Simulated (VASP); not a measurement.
# CaPb3 (Pm-3m) in VASP: further runs, part 2 of 2

VASP 6.6.1. The steps go on from the part before.

**4. Single point, r2SCAN**

This run uses another cell than the first one, of 30.96 Å³/atom.

The input, POSCAR:

```
CaPb3
1.0
    4.9844673600      0.0000000000      0.0000000000
    0.0000000000      4.9844673600      0.0000000000
    0.0000000000      0.0000000000      4.9844673600
Ca Pb
1 3
Direct
    0.0000000000      0.0000000000      0.0000000000
    0.0000000000      0.5000000000      0.5000000000
    0.5000000000      0.0000000000      0.5000000000
    0.5000000000      0.5000000000      0.0000000000
```

The input, INCAR.step1:

```
SYSTEM = CaPb3
PREC = Accurate
ENCUT = 520
ISMEAR = -1
SIGMA = 0.1
LREAL = .False.
LASPH = .True.
NELM = 80
NBANDS = 34
GGA = PE
ALGO = Normal
EDIFF = 1E-4
LWAVE = .True.
LCHARG = .False.
```

The input, INCAR.step2:

```
SYSTEM = CaPb3
PREC = Accurate
ENCUT = 520
EDIFF = 1E-6
ISMEAR = -1
SIGMA = 0.1
LREAL = .False.
LASPH = .True.
NELM = 80
ALGO = Normal
ISIF = 2
LWAVE = .False.
LCHARG = .False.
METAGGA = R2SCAN
LMIXTAU = .True.
NBANDS = 34
ISTART = 1
```

The input, KPOINTS:

```
Automatic mesh
0
Gamma
  7 7 7
  0 0 0
```

Potentials or basis: VASP PAW PBE potentials, release 64 (Ca_sv, Pb_d).

Run with:

```console
> cat potpaw_PBE.64/Ca_sv/POTCAR potpaw_PBE.64/Pb_d/POTCAR > POTCAR
> cp INCAR.step1 INCAR
> mpirun -np 1 vasp_std > vasp.out
> cp INCAR.step2 INCAR
> mpirun -np 1 vasp_std > vasp.out
```

OUTCAR:

```text
SYSTEM = CaPb3
   PREC = Accurate
   ENCUT = 520
   EDIFF = 1E-6
   ISMEAR = -1
   LREAL = .False.
   LASPH = .True.
   NELM = 80
   ISIF = 2
   METAGGA = R2SCAN
   ISTART = 1

 ion  position               nearest neighbor table
   1  0.000  0.000  0.000-   2 3.52   3 3.52   4 3.52   2 3.52   3 3.52   2 3.52   4 3.52   2 3.52
                             3 3.52   4 3.52   3 3.52   4 3.52
   2  0.000  0.500  0.500-   1 3.52   3 3.52   4 3.52   1 3.52   4 3.52   1 3.52   3 3.52   1 3.52
                             3 3.52   4 3.52   4 3.52   3 3.52
   3  0.500  0.000  0.500-   1 3.52   2 3.52   4 3.52   1 3.52   4 3.52   2 3.52   4 3.52   4 3.52
                             1 3.52   2 3.52   1 3.52   2 3.52
   4  0.500  0.500  0.000-   1 3.52   2 3.52   3 3.52   2 3.52   3 3.52   1 3.52   3 3.52   3 3.52
                             1 3.52   2 3.52   2 3.52   1 3.52

  LATTYP: Found a simple cubic cell.
 ALAT       =     4.9844673600

  Lattice vectors:

 A1 = (   4.9844673600,   0.0000000000,   0.0000000000)
 A2 = (   0.0000000000,   4.9844673600,   0.0000000000)
 A3 = (   0.0000000000,   0.0000000000,   4.9844673600)

Analysis of symmetry for initial positions (statically):
=====================================================================
 Subroutine PRICEL returns:
 Original cell was already a primitive cell.

 Routine SETGRP: Setting up the symmetry group for a
 simple cubic supercell.

 Subroutine GETGRP returns: Found 48 space group operations
 (whereof 48 operations were pure point group operations)
 out of a pool of 48 trial point group operations.

The static configuration has the point symmetry O_h .

Analysis of symmetry for dynamics (positions and initial velocities):
=====================================================================
 Subroutine PRICEL returns:
 Original cell was already a primitive cell.

 Routine SETGRP: Setting up the symmetry group for a
 simple cubic supercell.

[... 121 lines left out ...]
   IMIX   =      4    mixing-type and parameters
     AMIX     =   0.40;   BMIX     =  1.00
     AMIX_MAG =   1.60;   BMIX_MAG =  1.00
  volume/ion in A,a.u.               =      30.96       208.93
  Fermi-wavevector in a.u.,A,eV,Ry     =   1.225906  2.316627 20.447456  1.502846
  Thomas-Fermi vector in A             =   2.360927
   LORBIT       =      0    0 simple, 1 ext, 2 COOP (PROOUT), +10 PAW based schemes
   METAGGA = R2SCAN    functional components
   LHFCALC =     F    Hartree Fock is set to
   AEXX    =    0.0000 exact exchange contribution
   IVDW    =     0    specifies the selected vdW correction
   LEPSILON=     F    determine dielectric tensor
   LRPA    =     F    only Hartree local field effects (RPA)
 non-spin polarized calculation
  energy-cutoff  :      520.00
  volume of cell :      123.84
 maximum number of plane-waves:      3349
 NGX is ok and might be reduce to    40
   NGX = 19   NGY = 19   NGZ = 19

 number of electron      52.0000005 magnetization

 Free energy of the ion-electron system (eV)
  ---------------------------------------------------
  ext. energy  EPLUGINS =         0.00000000
  ---------------------------------------------------
  free energy    TOTEN  =      -177.42996273 eV

  energy without entropy =     -177.35641690  energy(sigma->0) =     -177.39318981

 E-fermi :   6.0348     XC(G=0): -10.4401

 val. band max:        6.0250118956   @ k =   0.2857   0.2857   0.0000
 cond. band min:       6.0387252085   @ k =   0.2857   0.0000   0.0000
 fundamental gap:      0.0137133129
 Fermi energy:         6.0347917998

 k-point     1 :       0.0000    0.0000    0.0000
  band No.  band energies     occupation
      1     -37.5303      2.00000
      2     -17.6615      2.00000
      3     -17.6615      2.00000
      4     -17.6615      2.00000
      5     -11.5981      2.00000
      6     -11.5981      2.00000
[... 729 lines left out ...]
     33      11.3593      0.00000
     34      11.3596      0.00000

------------------------ aborting loop because EDIFF is reached ----------------------------------------

  FORCE on cell =-STRESS in cart. coord.  units (eV):
  Direction    XX          YY          ZZ          XY          YZ          ZX
  --------------------------------------------------------------------------------------
  -------------------------------------------------------------------------------------
  Total       -1.1294008     -1.1294008     -1.1294008      0.0000000      0.0000000      0.0000000
  in kB      -14.6117555    -14.6117555    -14.6117555      0.0000000      0.0000000      0.0000000
  external PRESSURE =     -14.6117555 kB  Pullay stress =       0.0000000 kB

 VOLUME and BASIS-vectors are now :
 -----------------------------------------------------------------------------
  energy-cutoff  :      520.00
  volume of cell :      123.84
      direct lattice vectors                 reciprocal lattice vectors
     4.984467360  0.000000000  0.000000000     0.200623242  0.000000000  0.000000000
     0.000000000  4.984467360  0.000000000     0.000000000  0.200623242  0.000000000
     0.000000000  0.000000000  4.984467360     0.000000000  0.000000000  0.200623242

 POSITION                                       TOTAL-FORCE (eV/Angst)
 -----------------------------------------------------------------------------------
      0.00000      0.00000      0.00000         0.000000      0.000000      0.000000
      0.00000      2.49223      2.49223         0.000000      0.000000      0.000000
      2.49223      0.00000      2.49223         0.000000      0.000000      0.000000
      2.49223      2.49223      0.00000         0.000000      0.000000      0.000000
 -----------------------------------------------------------------------------------
    total drift:                               -0.000000     -0.000000     -0.000000

  FREE ENERGIE OF THE ION-ELECTRON SYSTEM (eV)
  ---------------------------------------------------
  free  energy   TOTEN  =      -177.4299627285 eV

  energy  without entropy=     -177.3564168970  energy(sigma->0) =     -177.39318981
```

OUTCAR.step1:

```text
SYSTEM = CaPb3
   PREC = Accurate
   ENCUT = 520
   ISMEAR = -1
   LREAL = .False.
   LASPH = .True.
[... 965 lines left out ...]
      0.00000      2.49223      2.49223         0.000000      0.000000      0.000000
      2.49223      0.00000      2.49223         0.000000      0.000000      0.000000
      2.49223      2.49223      0.00000         0.000000      0.000000      0.000000
 -----------------------------------------------------------------------------------
    total drift:                               -0.000000     -0.000000     -0.000000

  FREE ENERGIE OF THE ION-ELECTRON SYSTEM (eV)
  ---------------------------------------------------
  free  energy   TOTEN  =       -13.9236089435 eV

  energy  without entropy=      -13.8470620544  energy(sigma->0) =      -13.88533550
```

Run time: 2.8 min. Hardware: 1 thread of Intel Xeon 6975P-C (Granite Rapids), shared host; peak memory 0.29 GiB.

What came out:

```
Free energy            : -177.4300 eV
Pressure               : -1.5 GPa
Band gap on the k mesh : zero (bands 26 and 27 overlap by 2.17 eV)
```

Caveat: the PAW data sets were made with another functional, which shifts forces and pressure a little; spin-orbit coupling is left out, which moves the levels of the heavy elements.

**5. Single point, r2SCAN**

This run uses another cell than the first one, of 31.56 Å³/atom.

The input, POSCAR:

```
CaPb3
1.0
    5.0162164200      0.0000000000      0.0000000000
    0.0000000000      5.0162164200      0.0000000000
    0.0000000000      0.0000000000      5.0162164200
Ca Pb
1 3
Direct
    0.0000000000      0.0000000000      0.0000000000
    0.0000000000      0.5000000000      0.5000000000
    0.5000000000      0.0000000000      0.5000000000
    0.5000000000      0.5000000000      0.0000000000
```

The input, INCAR.step1:

```
ALGO = Normal ; EDIFF = 1E-4
ENCUT = 520 ; GGA = PE
ISMEAR = -1 ; LASPH = True
LCHARG = False ; LREAL = False
LWAVE = True ; NBANDS = 34
NELM = 60 ; PREC = Accurate
SIGMA = 0.1
```

The input, INCAR.step2:

```
ALGO = Normal ; EDIFF = 1E-7
ENCUT = 520 ; ISIF = 2
ISMEAR = -1 ; ISTART = 1
LASPH = True ; LCHARG = True
LELF = True ; LMIXTAU = True
LREAL = False ; LVHAR = True
LWAVE = False ; METAGGA = R2SCAN
NBANDS = 34 ; NELM = 60
PREC = Accurate ; SIGMA = 0.1
```

The input, KPOINTS:

```
k-points
0
Gamma
  7 7 7
```

Potentials or basis: VASP PAW PBE potentials, release 64 (Ca_sv, Pb_d).

Run with:

```console
> cat potpaw_PBE.64/Ca_sv/POTCAR potpaw_PBE.64/Pb_d/POTCAR > POTCAR
> cp INCAR.step1 INCAR
> mpirun -np 1 vasp_std > vasp.out
> cp INCAR.step2 INCAR
> mpirun -np 1 vasp_std > vasp.out
```

OUTCAR:

```text
EDIFF = 1E-7
   ENCUT = 520
   ISIF = 2
   ISMEAR = -1
   ISTART = 1
   LASPH = True
   LREAL = False
   METAGGA = R2SCAN
   NELM = 60
   PREC = Accurate

 ion  position               nearest neighbor table
   1  0.000  0.000  0.000-   2 3.55   3 3.55   4 3.55   2 3.55   3 3.55   2 3.55   4 3.55   2 3.55
                             3 3.55   4 3.55   3 3.55   4 3.55
   2  0.000  0.500  0.500-   1 3.55   3 3.55   4 3.55   1 3.55   4 3.55   1 3.55   3 3.55   1 3.55
                             3 3.55   4 3.55   4 3.55   3 3.55
   3  0.500  0.000  0.500-   1 3.55   2 3.55   4 3.55   1 3.55   4 3.55   2 3.55   4 3.55   4 3.55
                             1 3.55   2 3.55   1 3.55   2 3.55
   4  0.500  0.500  0.000-   1 3.55   2 3.55   3 3.55   2 3.55   3 3.55   1 3.55   3 3.55   3 3.55
                             1 3.55   2 3.55   2 3.55   1 3.55

  LATTYP: Found a simple cubic cell.
 ALAT       =     5.0162164200

  Lattice vectors:

 A1 = (   5.0162164200,   0.0000000000,   0.0000000000)
 A2 = (   0.0000000000,   5.0162164200,   0.0000000000)
 A3 = (   0.0000000000,   0.0000000000,   5.0162164200)

Analysis of symmetry for initial positions (statically):
[... 172 lines left out ...]
 E-fermi :   5.8533     XC(G=0): -10.3463

 val. band max:        5.8163573109   @ k =   0.2857   0.2857   0.0000
 cond. band min:       5.8768142049   @ k =   0.2857   0.0000   0.0000
 fundamental gap:      0.0604568940
 Fermi energy:         5.8533410616

 k-point     1 :       0.0000    0.0000    0.0000
  band No.  band energies     occupation
      1     -37.7610      2.00000
      2     -17.8873      2.00000
      3     -17.8873      2.00000
      4     -17.8873      2.00000
      5     -11.7544      2.00000
      6     -11.7544      2.00000
[... 729 lines left out ...]
     33      11.0845      0.00000
     34      11.0845      0.00000

------------------------ aborting loop because EDIFF is reached ----------------------------------------

  FORCE on cell =-STRESS in cart. coord.  units (eV):
  Direction    XX          YY          ZZ          XY          YZ          ZX
  --------------------------------------------------------------------------------------
  -------------------------------------------------------------------------------------
  Total       -1.6553804     -1.6553804     -1.6553804     -0.0000000     -0.0000000      0.0000000
  in kB      -21.0125909    -21.0125909    -21.0125909     -0.0000000     -0.0000000      0.0000000
  external PRESSURE =     -21.0125909 kB  Pullay stress =       0.0000000 kB

 VOLUME and BASIS-vectors are now :
 -----------------------------------------------------------------------------
  energy-cutoff  :      520.00
  volume of cell :      126.22
      direct lattice vectors                 reciprocal lattice vectors
     5.016216420  0.000000000  0.000000000     0.199353440  0.000000000  0.000000000
     0.000000000  5.016216420  0.000000000     0.000000000  0.199353440  0.000000000
     0.000000000  0.000000000  5.016216420     0.000000000  0.000000000  0.199353440

 POSITION                                       TOTAL-FORCE (eV/Angst)
 -----------------------------------------------------------------------------------
      0.00000      0.00000      0.00000         0.000000      0.000000      0.000000
      0.00000      2.50811      2.50811         0.000000      0.000000      0.000000
      2.50811      0.00000      2.50811         0.000000      0.000000      0.000000
      2.50811      2.50811      0.00000         0.000000      0.000000      0.000000
 -----------------------------------------------------------------------------------
    total drift:                               -0.000000     -0.000000     -0.000000

  FREE ENERGIE OF THE ION-ELECTRON SYSTEM (eV)
  ---------------------------------------------------
  free  energy   TOTEN  =      -177.4045034938 eV

  energy  without entropy=     -177.3303045917  energy(sigma->0) =     -177.36740404
```

OUTCAR.step1:

```text
EDIFF = 1E-4
   ENCUT = 520
   GGA = PE
   ISMEAR = -1
   LASPH = True
   LREAL = False
[... 964 lines left out ...]
      0.00000      2.50811      2.50811         0.000000      0.000000      0.000000
      2.50811      0.00000      2.50811         0.000000      0.000000      0.000000
      2.50811      2.50811      0.00000         0.000000      0.000000      0.000000
 -----------------------------------------------------------------------------------
    total drift:                               -0.000000     -0.000000     -0.000000

  FREE ENERGIE OF THE ION-ELECTRON SYSTEM (eV)
  ---------------------------------------------------
  free  energy   TOTEN  =       -13.9142639786 eV

  energy  without entropy=      -13.8369056883  energy(sigma->0) =      -13.87558483
```

OSZICAR.step1:

```text
N       E                     dE             d eps       ncg     rms          rms(c)
DAV:   1     0.615512734395E+03    0.61551E+03   -0.25290E+04  1360   0.175E+03
DAV:   2     0.372027470100E+02   -0.57831E+03   -0.56708E+03  1362   0.475E+02
DAV:   3    -0.113357757740E+02   -0.48539E+02   -0.47947E+02  1644   0.175E+02
DAV:   4    -0.138859829993E+02   -0.25502E+01   -0.25312E+01  2248   0.398E+01
DAV:   5    -0.140003417671E+02   -0.11436E+00   -0.11429E+00  2248   0.600E+00    0.332E+00
DAV:   6    -0.139222774053E+02    0.78064E-01   -0.20765E-01  1870   0.401E+00    0.203E+00
DAV:   7    -0.139156905194E+02    0.65869E-02   -0.76489E-02  1752   0.243E+00    0.567E-01
DAV:   8    -0.139141418913E+02    0.15486E-02   -0.14132E-02  1756   0.965E-01    0.475E-02
DAV:   9    -0.139142444264E+02   -0.10254E-03   -0.10131E-03  1856   0.207E-01    0.382E-02
DAV:  10    -0.139142639786E+02   -0.19552E-04   -0.71871E-05  1050   0.867E-02
   1 F= -.13914264E+02 E0= -.13875585E+02  d E =-.773583E-01
```

Wall time 2.7 min (1 thread of Intel Xeon 6975P-C (Granite Rapids), shared host); peak memory 0.29 GiB.

What came out:

- Free energy: -177.4045 eV
- Pressure: -2.1 GPa
- Band gap on the k mesh: zero (bands 26 and 27 overlap by 2.16 eV)

Levels at points of the mesh, in eV from the Fermi level:
```tsv
k point	band 22	band 23	band 24	band 25	band 26	band 27	band 28	band 29	band 30	band 31
(0.00, 0.00, 0.00)	-7.00	-2.57	-2.57	-2.57	2.08	2.08	2.08	2.16	2.68	2.68
```

Caveat: the PAW data sets were made with another functional, which shifts forces and pressure a little; spin-orbit coupling is left out, which moves the levels of the heavy elements.

**6. Overview**

| cell | gap on the mesh (eV) | pressure (GPa) |
| --- | --- | --- |
| a = 4.920 Å, 4 atoms | none | 0.0 |
| a = 4.952 Å, 4 atoms | none | -0.8 |
| a = 4.984 Å, 4 atoms | none | -1.5 |
| a = 5.016 Å, 4 atoms | none | -2.1 |

Alike in all rows: task single point; level r2SCAN; potentials or basis VASP PAW PBE potentials, release 64 (Ca_sv, Pb_d); no spin polarisation; k mesh 7 × 7 × 7; cutoff (eV) 520; smearing fermi-dirac 0.1 eV.

Caveats: the PAW data sets were made with another functional, which shifts forces and pressure a little; spin-orbit coupling is left out, which moves the levels of the heavy elements.

Total energies depend on the potentials used, so only differences within one code and one set of settings carry meaning.
